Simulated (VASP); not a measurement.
## Vibrations of TaC (Tantalcarbide): a test of the settings

How far do the zone-centre frequencies of TaC (Tantalcarbide) depend on the numerical settings? The starting structure is a measured crystal structure from the Crystallography Open Database.

Program: VASP 6.6.1. Level of theory: Kohn-Sham DFT with plane waves and PAW; LDA. Results are calculated unless marked as measured.

### 1. Starting point

The structure is cubic, space group Fm-3m (No. 225). Conventional cell: a = 4.454 Å, b = 4.454 Å, c = 4.454 Å, α = 90.00°, β = 90.00°, γ = 90.00°. Nearest to Ta lie 6 C at 2.23 Å. Nearest to C lie 6 Ta at 2.23 Å. Farther neighbours are not listed.

### 2. Reference modes

The cell comes from a relaxation at this level, not shown (21.61 Å³).

INCAR reads:

```
SYSTEM = TaC
PREC = Accurate
ENCUT = 520
EDIFF = 1E-08
NELM = 100
ISMEAR = 1
SIGMA = 0.15
LREAL = .FALSE.
ALGO = Normal
GGA = CA
NBANDS = 13
LASPH = .TRUE.
LORBIT = 11
LWAVE = .FALSE.
LCHARG = .FALSE.
KPAR = 8
IBRION = 8
ISIF = 2
```

POSCAR reads:

```
TaC
1.0
    0.0000000000      2.2108155013      2.2108155013
    2.2108155013      0.0000000000      2.2108155013
    2.2108155013      2.2108155013      0.0000000000
Ta C
1 1
Direct
    0.0000000000      0.0000000000      0.0000000000
    0.5000000000      0.5000000000      0.5000000000
```

KPOINTS reads:

```
Automatic mesh
0
Gamma
18 18 18
0 0 0
```

Potentials, in the order of the species: Ta_pv and C (LDA family, release 64).

The run is started by

```bash
> mpirun -np 8 vasp_std
```

Log:

```text
[banner, memory and clock lines left out]
running    8 mpi-ranks, on    1 nodes
 distrk:  each k-point on    1 cores,    8 groups
 distr:  one band on    1 cores,    1 groups

 POSCAR found type information on POSCAR TaC
 POSCAR found :  2 types and       2 ions
|                                                                             |
|           W    W    AA    RRRRR   N    N  II  N    N   GGGG   !!!           |
|           W    W   A  A   R    R  NN   N  II  NN   N  G    G  !!!           |
|           W    W  A    A  R    R  N N  N  II  N N  N  G       !!!           |
|           W WW W  AAAAAA  RRRRR   N  N N  II  N  N N  G  GGG   !            |
|           WW  WW  A    A  R   R   N   NN  II  N   NN  G    G                |
|           W    W  A    A  R    R  N    N  II  N    N   GGGG   !!!           |
|                                                                             |
|     For optimal performance we recommend to set                             |
|       NCORE = 2 up to number-of-cores-per-socket                            |
|     NCORE specifies how many cores store one orbital (NPAR=cpu/NCORE).      |
|     This setting can greatly improve the performance of VASP for DFT.       |
|     The default, NCORE=1 might be grossly inefficient on modern             |
|     multi-core architectures or massively parallel machines. Do your        |
|     Unfortunately you need to use the default for GW and RPA                |
|     calculations (for HF NCORE is supported but not extensively tested      |
|     yet).                                                                   |
|                                                                             |

 LDA part: xc-table for (Slater(with rela. corr.)+CA(PZ))
 , standard interpolation
 POSCAR, INCAR and KPOINTS ok, starting setup
 FFT: planning ... GRIDC
 FFT: planning ... GRID_SOFT
 FFT: planning ... GRID
 WAVECAR not read
 entering main loop
       N       E                     dE             d eps       ncg     rms          rms(c)
DAV:   1     0.766332714494E+02    0.76633E+02   -0.79647E+03  5078   0.113E+03
DAV:   2    -0.251002463658E+02   -0.10173E+03   -0.96954E+02  6093   0.296E+02
DAV:   3    -0.277630202953E+02   -0.26628E+01   -0.26298E+01  6241   0.433E+01
DAV:   4    -0.277844416082E+02   -0.21421E-01   -0.21295E-01  5580   0.404E+00
DAV:   5    -0.277845957737E+02   -0.15417E-03   -0.15415E-03  6201   0.311E-01    0.255E+01
DAV:   6    -0.243702487105E+02    0.34143E+01   -0.93710E+00  5897   0.271E+01    0.944E+00
DAV:   7    -0.243226019344E+02    0.47647E-01   -0.44854E-01  5950   0.522E+00    0.609E+00
DAV:   8    -0.242897856654E+02    0.32816E-01   -0.10476E-01  6015   0.233E+00    0.103E+00
DAV:   9    -0.242852344779E+02    0.45512E-02   -0.12084E-02  5865   0.675E-01    0.114E-01
DAV:  10    -0.242852169156E+02    0.17562E-04   -0.73257E-04  6221   0.327E-01    0.552E-02
DAV:  11    -0.242851385051E+02    0.78410E-04   -0.12849E-04  6005   0.970E-02    0.993E-03
DAV:  12    -0.242851388108E+02   -0.30574E-06   -0.16625E-05  6115   0.339E-02    0.495E-03
DAV:  13    -0.242851386799E+02    0.13093E-06   -0.17039E-07  6200   0.395E-03    0.461E-03
DAV:  14    -0.242851385527E+02    0.12725E-06   -0.30341E-07  5940   0.352E-03    0.481E-04
DAV:  15    -0.242851385551E+02   -0.24031E-08   -0.91283E-09  3784   0.759E-04
   1 F= -.24285139E+02 E0= -.24284344E+02  d E =-.238311E-02
 Linear response reoptimize wavefunctions to high precision
DAV:   1    -0.242851385557E+02   -0.62209E-09   -0.11217E-09  4389   0.254E-04
DAV:   2    -0.242851385557E+02   -0.20464E-10   -0.11917E-10  2805   0.851E-05
 Linear response DOF=           2
 Linear response progress:
  Degree of freedom:   1/  2
       N       E                     dE             d eps       ncg     rms          rms(c)
RMM:   1    -0.139594569925E+00   -0.13959E+00    0.10849E+01 12905   0.259E+01
RMM:   2    -0.168866425804E+00   -0.29272E-01   -0.29238E-02 19900   0.159E+00    0.120E-01
RMM:   3    -0.167875563688E+00    0.99086E-03   -0.13116E-03 22681   0.248E-01    0.584E-02
RMM:   4    -0.167178521374E+00    0.69704E-03   -0.22663E-04 24353   0.109E-01    0.211E-02
RMM:   5    -0.166971947765E+00    0.20657E-03   -0.23012E-05 24580   0.275E-02    0.403E-03
RMM:   6    -0.166965557397E+00    0.63904E-05   -0.36606E-06 24281   0.920E-03    0.104E-03
RMM:   7    -0.166961811983E+00    0.37454E-05   -0.23959E-06 25498   0.307E-03    0.379E-04
RMM:   8    -0.166963000836E+00   -0.11889E-05   -0.98451E-07 25488   0.128E-03    0.136E-04
RMM:   9    -0.166964168712E+00   -0.11679E-05   -0.63354E-07 25756   0.585E-04    0.526E-05
RMM:  10    -0.166964702503E+00   -0.53379E-06   -0.30573E-07 23862   0.327E-04    0.210E-05
RMM:  11    -0.166964876602E+00   -0.17410E-06   -0.12425E-07 26067   0.174E-04    0.914E-06
RMM:  12    -0.166964955676E+00   -0.79074E-07   -0.94572E-08 25942   0.933E-05    0.172E-06
RMM:  13    -0.166964964061E+00   -0.83853E-08   -0.35812E-08 24818   0.537E-05    0.198E-06
 first order change of Fermi-energy   0.21718E-03
 force on displaced ion       1 direction 1 : -13.393   0.000   0.000
 Linear response progress:
  Degree of freedom:   2/  2
       N       E                     dE             d eps       ncg     rms          rms(c)
RMM:   1    -0.124669008462E+00   -0.12467E+00    0.25030E-02 27293   0.217E+00
RMM:   2    -0.119604913367E+00    0.50641E-02   -0.34666E-03 21523   0.405E-01    0.160E-01
RMM:   3    -0.119863389319E+00   -0.25848E-03   -0.92631E-04 18835   0.190E-01    0.743E-02
RMM:   4    -0.120732904441E+00   -0.86952E-03   -0.49674E-04 19863   0.132E-01    0.164E-02
RMM:   5    -0.120757369036E+00   -0.24465E-04   -0.20242E-05 22223   0.344E-02    0.345E-03
RMM:   6    -0.120769350286E+00   -0.11981E-04   -0.15839E-06 22550   0.787E-03    0.128E-03
RMM:   7    -0.120759679335E+00    0.96710E-05   -0.18076E-07 22688   0.238E-03    0.234E-04
RMM:   8    -0.120761933209E+00   -0.22539E-05   -0.64364E-08 23455   0.792E-04    0.117E-04
RMM:   9    -0.120760966946E+00    0.96626E-06    0.17261E-08 22982   0.282E-04    0.180E-05
RMM:  10    -0.120760776596E+00    0.19035E-06   -0.23492E-08 25315   0.949E-05    0.801E-06
RMM:  11    -0.120760841566E+00   -0.64970E-07   -0.11295E-08 23759   0.305E-05    0.185E-06
RMM:  12    -0.120760864405E+00   -0.22839E-07    0.27061E-09 23829   0.110E-05    0.563E-07
RMM:  13    -0.120760865915E+00   -0.15107E-08   -0.14014E-09 15395   0.356E-06    0.319E-07
 first order change of Fermi-energy   0.12817E-03
 force on displaced ion       2 direction 1 : -13.393   0.000   0.000
 Linear response finished
```

Elapsed: 44 s, on 8 MPI ranks of AMD EPYC 9R45, shared host; peak memory 3 GiB; 4.7 min of CPU time.

Lines that name or quote the potential files are left out of all logs, and their timing lines are given in words.

Parts of OUTCAR (step 2):

```text
ion  position               nearest neighbor table
   1  0.000  0.000  0.000-   2 2.21   2 2.21   2 2.21   2 2.21   2 2.21   2 2.21
   2  0.500  0.500  0.500-   1 2.21   1 2.21   1 2.21   1 2.21   1 2.21   1 2.21

  LATTYP: Found a face centered cubic cell.
 ALAT       =     4.4216310026

 Subroutine GETGRP returns: Found 48 space group operations
 (whereof 48 operations were pure point group operations)

The static configuration has the point symmetry O_h .

 Found    195 irreducible k-points:

   k-points           NKPTS =    195   k-points in BZ     NKDIM =    195   number of bands    NBANDS=     13

   dimension x,y,z NGX =    24 NGY =   24 NGZ =   24
   dimension x,y,z NGXF=    48 NGYF=   48 NGZF=   48

   ENCUT  =  520.0 eV  38.22 Ry    6.18 a.u.   5.81  5.81  5.81*2*pi/ulx,y,z

   NELECT =      15.0000    total number of electrons

 k-points in reciprocal lattice and weights: Automatic mesh
   0.00000000  0.00000000  0.00000000       0.000
   0.05555556  0.00000000  0.00000000       0.001
   0.11111111  0.00000000  0.00000000       0.001
   0.16666667  0.00000000  0.00000000       0.001
   0.22222222  0.00000000  0.00000000       0.001
   0.27777778  0.00000000  0.00000000       0.001
   0.33333333  0.00000000  0.00000000       0.001
   0.38888889  0.00000000  0.00000000       0.001
   0.44444444  0.00000000  0.00000000       0.001
[...]
-0.27777778  0.44444444  0.22222222       0.004
  -0.27777778  0.50000000  0.22222222       0.002

 average (electrostatic) potential at core
       1 -35.3147       2 -50.6669

  Total        0.0002717      0.0002717      0.0002717      0.0000000      0.0000000     -0.0000000
  in kB        0.0201423      0.0201423      0.0201423      0.0000000      0.0000000     -0.0000000
  external PRESSURE =       0.0201423 kB  Pullay stress =       0.0000000 kB

  energy-cutoff  :      520.00
  volume of cell :       21.61
      direct lattice vectors                 reciprocal lattice vectors
     0.000000000  2.210815501  2.210815501    -0.226160889  0.226160889  0.226160889
     2.210815501  0.000000000  2.210815501     0.226160889 -0.226160889  0.226160889
     2.210815501  2.210815501  0.000000000     0.226160889  0.226160889 -0.226160889

 POSITION                                       TOTAL-FORCE (eV/Angst)
 -----------------------------------------------------------------------------------
      0.00000      0.00000      0.00000        -0.000000     -0.000000      0.000000
      2.21082      2.21082      2.21082         0.000000      0.000000      0.000000
 -----------------------------------------------------------------------------------
    total drift:                                0.000000     -0.000000     -0.000000

 Eigenvectors and eigenvalues of the dynamical matrix
 ----------------------------------------------------

   1 f  =   17.047232 THz   107.110920 2PiTHz  568.634467 cm-1    70.501657 meV
             X         Y         Z           dx          dy          dz
      0.000000  0.000000  0.000000     0.000000    0.000000   -0.249497
      2.210816  2.210816  2.210816     0.000000    0.000000    0.968376

   2 f  =   17.047232 THz   107.110920 2PiTHz  568.634467 cm-1    70.501657 meV
             X         Y         Z           dx          dy          dz
      0.000000  0.000000  0.000000     0.249497   -0.000000    0.000000
      2.210816  2.210816  2.210816    -0.968376   -0.000000    0.000000

   3 f  =   17.047232 THz   107.110920 2PiTHz  568.634467 cm-1    70.501657 meV
             X         Y         Z           dx          dy          dz
      0.000000  0.000000  0.000000     0.000000    0.249497   -0.000000
      2.210816  2.210816  2.210816     0.000000   -0.968376    0.000000

   4 f/i=    0.000085 THz     0.000535 2PiTHz    0.002841 cm-1     0.000352 meV
             X         Y         Z           dx          dy          dz
      0.000000  0.000000  0.000000     0.075952    0.090234   -0.961166
      2.210816  2.210816  2.210816     0.019569    0.023248   -0.247640

   5 f/i=    0.000085 THz     0.000535 2PiTHz    0.002841 cm-1     0.000352 meV
             X         Y         Z           dx          dy          dz
      0.000000  0.000000  0.000000     0.876662    0.397313    0.106574
      2.210816  2.210816  2.210816     0.225867    0.102366    0.027458

   6 f/i=    0.000085 THz     0.000535 2PiTHz    0.002841 cm-1     0.000352 meV
             X         Y         Z           dx          dy          dz
      0.000000  0.000000  0.000000    -0.404286    0.878494    0.050526
      2.210816  2.210816  2.210816    -0.104162    0.226340    0.013018

 ELASTIC MODULI CONTR FROM IONIC RELAXATION (kBar)
 Direction    XX          YY          ZZ          XY          YZ          ZX
 --------------------------------------------------------------------------------
 XX           0.0000      0.0000      0.0000      0.0000      0.0000      0.0000
 YY           0.0000      0.0000      0.0000      0.0000      0.0000      0.0000
 ZZ           0.0000      0.0000      0.0000      0.0000      0.0000      0.0000
 XY           0.0000      0.0000      0.0000      0.0000      0.0000      0.0000
 YZ           0.0000      0.0000      0.0000      0.0000      0.0000      0.0000
 ZX           0.0000      0.0000      0.0000      0.0000      0.0000      0.0000
 --------------------------------------------------------------------------------
```

This run has no spin polarisation. Its electron count is odd, so without a moment it is a metal by construction. Energies printed during the response cycles are not total energies of the cell.

Reference: the zone-centre mode is T1u 568.6 cm⁻¹.

### 3. Modes with a 10×10×10 mesh

Against step 2 the input has a 10×10×10 mesh.

INCAR is that of step 2.

POSCAR is that of step 2.

KPOINTS reads:

```
Automatic mesh
0
Gamma
10 10 10
0 0 0
```

The run is started by

```bash
> mpirun -np 8 vasp_std
```

Log:

```text
[banner, memory and clock lines left out]
running    8 mpi-ranks, on    1 nodes
[...]
[... a notice as in an earlier step ...]

 LDA part: xc-table for (Slater(with rela. corr.)+CA(PZ))
 , standard interpolation
 POSCAR, INCAR and KPOINTS ok, starting setup
[...]
entering main loop
       N       E                     dE             d eps       ncg     rms          rms(c)
DAV:   1     0.776075487147E+02    0.77608E+02   -0.80075E+03  1222   0.114E+03
DAV:   2    -0.250463654488E+02   -0.10265E+03   -0.97689E+02  1467   0.295E+02
DAV:   3    -0.277637739032E+02   -0.27174E+01   -0.27001E+01  1470   0.439E+01
DAV:   4    -0.277830111058E+02   -0.19237E-01   -0.19233E-01  1362   0.401E+00
[...]
DAV:  13    -0.243000660883E+02    0.76221E-07   -0.58110E-08  1471   0.254E-03    0.299E-03
DAV:  14    -0.243000660528E+02    0.35513E-07   -0.94561E-08  1442   0.214E-03    0.282E-04
DAV:  15    -0.243000660534E+02   -0.59458E-09   -0.42388E-09   706   0.563E-04
   1 F= -.24300066E+02 E0= -.24300554E+02  d E =0.146355E-02
[...]
RMM:  11    -0.166944693205E+00   -0.21366E-06   -0.14399E-08  5392   0.210E-04    0.480E-06
RMM:  12    -0.166944661577E+00    0.31628E-07    0.46031E-08  5058   0.116E-04    0.317E-06
RMM:  13    -0.166944654570E+00    0.70077E-08    0.35730E-09  5098   0.664E-05    0.475E-06
 first order change of Fermi-energy   0.70028E-03
 force on displaced ion       1 direction 1 : -13.494   0.000   0.000
 Linear response progress:
  Degree of freedom:   2/  2
       N       E                     dE             d eps       ncg     rms          rms(c)
RMM:   1    -0.124762713348E+00   -0.12476E+00    0.24073E-02  5742   0.217E+00
RMM:   2    -0.119587817170E+00    0.51749E-02   -0.33819E-03  4562   0.400E-01    0.159E-01
RMM:   3    -0.119849176857E+00   -0.26136E-03   -0.90239E-04  3944   0.188E-01    0.741E-02
RMM:   4    -0.120719395114E+00   -0.87022E-03   -0.49463E-04  4178   0.132E-01    0.163E-02
[...]
RMM:  11    -0.120745938368E+00   -0.65822E-07   -0.15202E-08  4970   0.308E-05    0.218E-06
RMM:  12    -0.120745961066E+00   -0.22699E-07    0.72280E-09  4901   0.106E-05    0.867E-07
RMM:  13    -0.120745960942E+00    0.12434E-09    0.33638E-10  3657   0.364E-06    0.132E-06
 first order change of Fermi-energy  -0.11855E-03
 force on displaced ion       2 direction 1 : -13.493   0.000   0.000
 Linear response finished
```

Wall time 14 s (8 MPI ranks); peak memory 1.5 GiB; 88 s of CPU time.

Parts of OUTCAR (step 3):

```text
  Total       -0.0235413     -0.0235413     -0.0235413     -0.0000000      0.0000000      0.0000000
  in kB       -1.7452315     -1.7452315     -1.7452315     -0.0000000      0.0000000      0.0000000
  external PRESSURE =      -1.7452315 kB  Pullay stress =       0.0000000 kB

 POSITION                                       TOTAL-FORCE (eV/Angst)
 -----------------------------------------------------------------------------------
      0.00000      0.00000      0.00000         0.000000      0.000000      0.000000
      2.21082      2.21082      2.21082        -0.000000     -0.000000     -0.000000
 -----------------------------------------------------------------------------------
    total drift:                                0.000000     -0.000000     -0.000000

[... 1 part as in an earlier step ...]

[... 1 further part left out ...]
```

With a 10×10×10 mesh the mode is T1u 570.8 cm⁻¹, +2.2 cm⁻¹ from the reference.

### 4. Modes with a cutoff of 400 eV

Against step 2 the input has ENCUT = 400.

INCAR, as its differences from that of step 3:

```diff
@@ -2,3 +2,3 @@
 PREC = Accurate
-ENCUT = 520
+ENCUT = 400
 EDIFF = 1E-08
```

POSCAR is that of step 3.

KPOINTS reads:

```
Automatic mesh
0
Gamma
18 18 18
0 0 0
```

The run is started by

```bash
> mpirun -np 8 vasp_std
```

Log:

```text
[... set-up lines as in an earlier step ...]
 entering main loop
       N       E                     dE             d eps       ncg     rms          rms(c)
DAV:   1     0.663673526919E+02    0.66367E+02   -0.68824E+03  5094   0.931E+02
DAV:   2    -0.254702512118E+02   -0.91838E+02   -0.87892E+02  6115   0.267E+02
DAV:   3    -0.277547066218E+02   -0.22845E+01   -0.22652E+01  6103   0.397E+01
DAV:   4    -0.277694335285E+02   -0.14727E-01   -0.14721E-01  5730   0.343E+00
[...]
DAV:  13    -0.242918712697E+02    0.14691E-06   -0.22812E-07  6133   0.433E-03    0.453E-03
DAV:  14    -0.242918711606E+02    0.10909E-06   -0.26104E-07  6025   0.326E-03    0.503E-04
DAV:  15    -0.242918711607E+02   -0.49340E-10   -0.73757E-09  3403   0.687E-04
   1 F= -.24291871E+02 E0= -.24291076E+02  d E =-.238511E-02
 Linear response reoptimize wavefunctions to high precision
DAV:   1    -0.242918711610E+02   -0.26876E-09   -0.14334E-09  4929   0.271E-04
DAV:   2    -0.242918711610E+02    0.50022E-11   -0.95542E-11  2790   0.719E-05
 Linear response DOF=           2
 Linear response progress:
[...]
RMM:  13    -0.166884607088E+00   -0.31864E-07   -0.51413E-08 24895   0.537E-05    0.591E-07
RMM:  14    -0.166884628760E+00   -0.21672E-07   -0.32694E-08 23142   0.331E-05    0.443E-07
RMM:  15    -0.166884618855E+00    0.99054E-08   -0.18894E-08 17436   0.200E-05    0.642E-07
 first order change of Fermi-energy   0.21836E-03
 force on displaced ion       1 direction 1 : -13.417   0.000   0.000
 Linear response progress:
  Degree of freedom:   2/  2
       N       E                     dE             d eps       ncg     rms          rms(c)
RMM:   1    -0.123748625067E+00   -0.12375E+00    0.31901E-02 27418   0.214E+00
RMM:   2    -0.119283816085E+00    0.44648E-02   -0.34600E-03 21559   0.397E-01    0.158E-01
RMM:   3    -0.119547041332E+00   -0.26323E-03   -0.89893E-04 18694   0.186E-01    0.738E-02
RMM:   4    -0.120424018546E+00   -0.87698E-03   -0.49489E-04 19678   0.131E-01    0.163E-02
[...]
RMM:  11    -0.120455557910E+00   -0.47347E-07   -0.19814E-08 24109   0.307E-05    0.179E-06
RMM:  12    -0.120455579122E+00   -0.21212E-07    0.39659E-09 23382   0.108E-05    0.645E-07
RMM:  13    -0.120455579144E+00   -0.21337E-10   -0.67695E-10 15525   0.382E-06    0.264E-07
 first order change of Fermi-energy   0.12741E-03
 force on displaced ion       2 direction 1 : -13.398   0.000   0.000
 Linear response finished
```

Wall time 31 s (8 MPI ranks); peak memory 2.4 GiB; 3.3 min of CPU time.

From OUTCAR (step 4):

```text
  Total       -0.1377817     -0.1377817     -0.1377817      0.0000000     -0.0000000      0.0000000
  in kB      -10.2144395    -10.2144395    -10.2144395      0.0000000     -0.0000000      0.0000000
  external PRESSURE =     -10.2144395 kB  Pullay stress =       0.0000000 kB

 POSITION                                       TOTAL-FORCE (eV/Angst)
 -----------------------------------------------------------------------------------
      0.00000      0.00000      0.00000        -0.000000     -0.000000     -0.000000
      2.21082      2.21082      2.21082         0.000000      0.000000      0.000000
 -----------------------------------------------------------------------------------
    total drift:                                0.000000     -0.000000     -0.000000

[... 1 part as in an earlier step ...]

[... 1 further part left out ...]
```

With a cutoff of 400 eV the mode is T1u 568.8 cm⁻¹, +0.2 cm⁻¹ from the reference.

(Continued in part 2 of 2.)

[Lines on the potential files, build, host, timing and source positions are cut from VASP's logs without a mark.]

[Logs are printed without paths, hosts, clocks, repeated set-up lines and the standing remarks that a program may print on its own settings, such as how far it seeks lower states.]

[Hosts, paths, dates, database ids (printed as entryN), source tags and the programs' standing remarks are cut or masked in the printed files.]
